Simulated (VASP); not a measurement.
# NaTiO2 (R-3m) in VASP: relaxation of shape and atoms at fixed volume with PBEsol

Aim: the relaxation of shape and atoms at fixed volume of NaTiO2 with PBEsol.

Program: VASP 6.6.1. These are calculated values, not measurements. Logs are shortened: lines on timing, memory, paths and dates and some standing lists are left out, and cuts for length are marked.

## 1. The cell of the first run

Symmetry: R-3m, No. 166, trigonal system. Conventional cell: a = 2.895 Å, b = 2.895 Å, c = 16.066 Å, α = 90.00°, β = 90.00°, γ = 120.00°. Within 3.0 Å of Na (site symmetry -3m) lie 6 O at 2.27 Å and 6 Na at 2.90 Å. Ti (site symmetry -3m) has 6 O at 2.02 Å within 2.7 Å. Within 2.7 Å of O (site symmetry 3m) lie 3 Ti at 2.02 Å and 3 Na at 2.27 Å.

## 2. Relaxation of shape and atoms at fixed volume, PBEsol (9.72 Å³/atom)

File INCAR:

```
PREC = Accurate
ENCUT = 600
EDIFF = 1E-6
ISMEAR = 0
SIGMA = 0.1
LREAL = False
LASPH = True
NELM = 60
ALGO = Normal
ISIF = 4
LWAVE = False
LCHARG = False
GGA = PS
IBRION = 2
NSW = 50
EDIFFG = -0.01
```

File KPOINTS:

```
regular mesh
0
Gamma
  18 18 18
```

File POSCAR:

```
NaTiO2
1.0
    1.4476387796      0.8357946391      5.3553673926
   -1.4476387796      0.8357946391      5.3553673926
    0.0000000000     -1.6715892782      5.3553673926
Na Ti O
1 1 2
Direct
    0.0000000000      0.0000000000      0.0000000000
    0.5000000000      0.5000000000      0.5000000000
    0.7625206468      0.7625206468      0.7625206468
    0.2374793532      0.2374793532      0.2374793532
```

Potentials or basis: VASP PAW PBE potentials, release 64 (Na_pv, Ti_sv, O).

On the command line:

```bash
cat potpaw_PBE.64/Na_pv/POTCAR potpaw_PBE.64/Ti_sv/POTCAR potpaw_PBE.64/O/POTCAR > POTCAR
mpirun -np 1 vasp_std > vasp.out
```

OUTCAR:

```text
PREC = Accurate
   ENCUT = 600
   EDIFF = 1E-6
   ISMEAR = 0
   LREAL = False
   LASPH = True
   NELM = 60
   ISIF = 4
   GGA = PS
   IBRION = 2
   NSW = 50
   EDIFFG = -0.01

 ion  position               nearest neighbor table
   1  0.000  0.000  0.000-   3 2.27   3 2.27   4 2.27   4 2.27   3 2.27   4 2.27
   2  0.500  0.500  0.500-   4 2.02   4 2.02   3 2.02   3 2.02   4 2.02   3 2.02
   3  0.763  0.763  0.763-   2 2.02   2 2.02   2 2.02   1 2.27   1 2.27   1 2.27
   4  0.237  0.237  0.237-   2 2.02   2 2.02   2 2.02   1 2.27   1 2.27   1 2.27

  LATTYP: Found a trigonal (rhomboedric) cell.
 ALAT       =     5.6101845446
 COS(alpha) =     0.8668331527

  Lattice vectors:

 A1 = (   1.4476387796,   0.8357946391,   5.3553673926)
 A2 = (  -1.4476387796,   0.8357946391,   5.3553673926)
 A3 = (   0.0000000000,  -1.6715892782,   5.3553673926)

Analysis of symmetry for initial positions (statically):
=====================================================================
 Subroutine PRICEL returns:
 Original cell was already a primitive cell.

 Routine SETGRP: Setting up the symmetry group for a
 trigonal (rhombohedral) supercell.

 Subroutine GETGRP returns: Found 12 space group operations
 (whereof 12 operations were pure point group operations)
 out of a pool of 12 trial point group operations.

The static configuration has the point symmetry D_3d.

Analysis of symmetry for dynamics (positions and initial velocities):
=====================================================================
 Subroutine PRICEL returns:
 Original cell was already a primitive cell.

 Routine SETGRP: Setting up the symmetry group for a
 trigonal (rhombohedral) supercell.

 Subroutine GETGRP returns: Found 12 space group operations
 (whereof 12 operations were pure point group operations)
 out of a pool of 12 trial point group operations.

The dynamic configuration has the point symmetry D_3d.

 Subroutine INISYM returns: Found 12 space group operations
 (whereof 12 operations are pure point group operations),
 and found     1 'primitive' translations

----------------------------------------------------------------------------------------

                                     Primitive cell

  volume of cell :      38.8777

  direct lattice vectors                    reciprocal lattice vectors
     1.447638780  0.835794639  5.355367393     0.345390029  0.199411026  0.062242851
    -1.447638780  0.835794639  5.355367393    -0.345390029  0.199411026  0.062242851
[... 101 lines left out ...]
   NUPDOWN=      -1.0000    fix difference up-down
   EMIN   =  10.00;   EMAX   =-10.00  energy-range for DOS
   EFERMI =   0.00;   METHOD = LEGACY
   ISMEAR =     0;   SIGMA  =   0.10  broadening in eV -4-tet -1-fermi 0-gaus
   EFERMI_NEDOS =   21; number of points for ismear=-14 and -15
   IALGO  =     38    algorithm
   IMIX   =      4    mixing-type and parameters
     AMIX     =   0.40;   BMIX     =  1.00
     AMIX_MAG =   1.60;   BMIX_MAG =  1.00
  volume/ion in A,a.u.               =       9.72        65.59
  Fermi-wavevector in a.u.,A,eV,Ry     =   1.518082  2.868759 31.355628  2.304574
  Thomas-Fermi vector in A             =   2.627251
   LORBIT       =      0    0 simple, 1 ext, 2 COOP (PROOUT), +10 PAW based schemes
   GGA     = PS    functional components
   LHFCALC =     F    Hartree Fock is set to
   AEXX    =    0.0000 exact exchange contribution
   IVDW    =     0    specifies the selected vdW correction
   LEPSILON=     F    determine dielectric tensor
   LRPA    =     F    only Hartree local field effects (RPA)
 conjugate gradient relaxation of ions
 non-spin polarized calculation
 Gauss-broadening in eV      SIGMA  =   0.10
  energy-cutoff  :      600.00
  volume of cell :       38.88
 maximum number of plane-waves:      1314
 NGX is ok and might be reduce to    48
   NGX = 23   NGY = 23   NGZ = 23

--------------------------------------- Ionic step        1  -------------------------------------------

 number of electron      30.9999999 magnetization

 Free energy of the ion-electron system (eV)
  ---------------------------------------------------
  ext. energy  EPLUGINS =         0.00000000
  ---------------------------------------------------
  free energy    TOTEN  =       -30.17411563 eV

  energy without entropy =      -30.16551536  energy(sigma->0) =      -30.16981549

------------------------ aborting loop because EDIFF is reached ----------------------------------------

  FORCE on cell =-STRESS in cart. coord.  units (eV):
  Direction    XX          YY          ZZ          XY          YZ          ZX
  --------------------------------------------------------------------------------------
  -------------------------------------------------------------------------------------
  Total        2.7587999      2.7587999      2.7562800      0.0000000     -0.0000000     -0.0000000
  in kB      113.6921471    113.6921471    113.5883025      0.0000000     -0.0000000     -0.0000000
  external PRESSURE =     113.6575322 kB  Pullay stress =       0.0000000 kB
[... 177 lines left out ...]
--------------------------------------- Ionic step        6  -------------------------------------------

 number of electron      30.9999997 magnetization

 Free energy of the ion-electron system (eV)
  ---------------------------------------------------
  ext. energy  EPLUGINS =         0.00000000
  ---------------------------------------------------
  free energy    TOTEN  =       -30.17964857 eV

  energy without entropy =      -30.17118299  energy(sigma->0) =      -30.17541578

 E-fermi :   8.0708     XC(G=0): -11.8839

 val. band max:        8.0704272779   @ k =   0.5000   0.3333   0.2778
 cond. band min:       8.0711404572   @ k =  -0.4444   0.1667   0.0000
 fundamental gap:      0.0007131793
 Fermi energy:         8.0708402862

 k-point     1 :       0.0000    0.0000    0.0000
  band No.  band energies     occupation
      1     -49.8864      2.00000
      2     -26.3161      2.00000
      3     -26.0048      2.00000
      4     -26.0048      2.00000
      5     -16.1725      2.00000
      6     -15.9123      2.00000
[... 505 lines left out ...]
      6     -16.0836      2.00000
[... 11 lines left out ...]
     18       9.5028      0.00000
     19      10.9649      0.00000

 [... further k-points ...]

------------------------ aborting loop because EDIFF is reached ----------------------------------------

  FORCE on cell =-STRESS in cart. coord.  units (eV):
  Direction    XX          YY          ZZ          XY          YZ          ZX
  --------------------------------------------------------------------------------------
  -------------------------------------------------------------------------------------
  Total        2.4117886      2.4117886      2.4144412      0.0000000     -0.0000000      0.0000000
  in kB       99.3915615     99.3915615     99.5008780      0.0000000     -0.0000000      0.0000000
  external PRESSURE =      99.4280003 kB  Pullay stress =       0.0000000 kB
[... 19 lines left out ...]
  FREE ENERGIE OF THE ION-ELECTRON SYSTEM (eV)
  ---------------------------------------------------
  free  energy   TOTEN  =       -30.1796485684 eV

  energy  without entropy=      -30.1711829873  energy(sigma->0) =      -30.17541578

 reached required accuracy - stopping structural energy minimisation
```

It took 45 min on 1 thread of Intel Xeon 6975P-C (Granite Rapids), shared host; peak memory 0.77 GiB.

What came out:

```yaml
Free_energy: -30.1796 eV
Energy_gained_by_relaxing: 1.4 meV/atom
Ionic_steps: 6
Pressure_after_relaxing: 9.9 GPa
Largest_force_after_relaxing: 0.005 eV/Å
Band_gap_on_the_k_mesh: zero (an odd number of electrons rules out a gap without spin polarisation)
```

Forces in eV/Å, atoms in the order of the input:
```
Na   0.000  0.000  0.000
Ti   0.000  0.000  0.000
O    0.000  0.000  0.005
O    0.000  0.000 -0.005
```

The path:
| step | energy change (eV) | largest force (eV/Å) | pressure (GPa) | volume (Å³) |
| --- | --- | --- | --- | --- |
| 1 | 0.0000 | 0.3505 | 11.37 | 38.88 |
| 2 | -0.0053 | 0.0361 | 9.90 | 38.88 |
| 3 | -0.0054 | 0.0016 | 10.02 | 38.88 |
| 4 | -0.0054 | 0.0050 | 9.99 | 38.88 |
| 5 | -0.0055 | 0.0052 | 9.95 | 38.88 |
| 6 | -0.0055 | 0.0052 | 9.94 | 38.88 |

Final structure:
```
CELL_PARAMETERS angstrom
1.44916 0.83667 5.34416
-1.44916 0.83667 5.34416
0.00000 -1.67334 5.34416
ATOMIC_POSITIONS crystal
Na 0.00000 0.00000 0.00000
Ti 0.50000 0.50000 0.50000
O 0.76152 0.76152 0.76152
O 0.23848 0.23848 0.23848
```

Levels at points of the mesh, in eV from the Fermi level:
```tsv
k point	band 12	band 13	band 14	band 15	band 16	band 17	band 18	band 19
(0.00, 0.00, 0.00)	-5.90	-4.34	-3.67	-3.67	0.32	0.32	0.68	2.78
(0.50, 0.00, 0.00)	-6.21	-5.79	-5.11	-4.47	-0.65	1.88	2.03	3.69
(0.50, 0.50, 0.00)	-5.94	-5.80	-4.85	-4.47	-0.95	1.88	2.03	3.75
(0.50, 0.50, 0.50)	-5.85	-5.71	-3.76	-3.76	0.34	0.34	0.91	3.31
```

Caveat: the PAW data sets were made with another functional, which shifts forces and pressure a little; an odd number of electrons without spin polarisation forces a metal; a magnetic or distorted state may lie lower; semilocal functionals often make such compounds metallic where correlation or magnetic order opens a gap, which also shifts bond lengths.
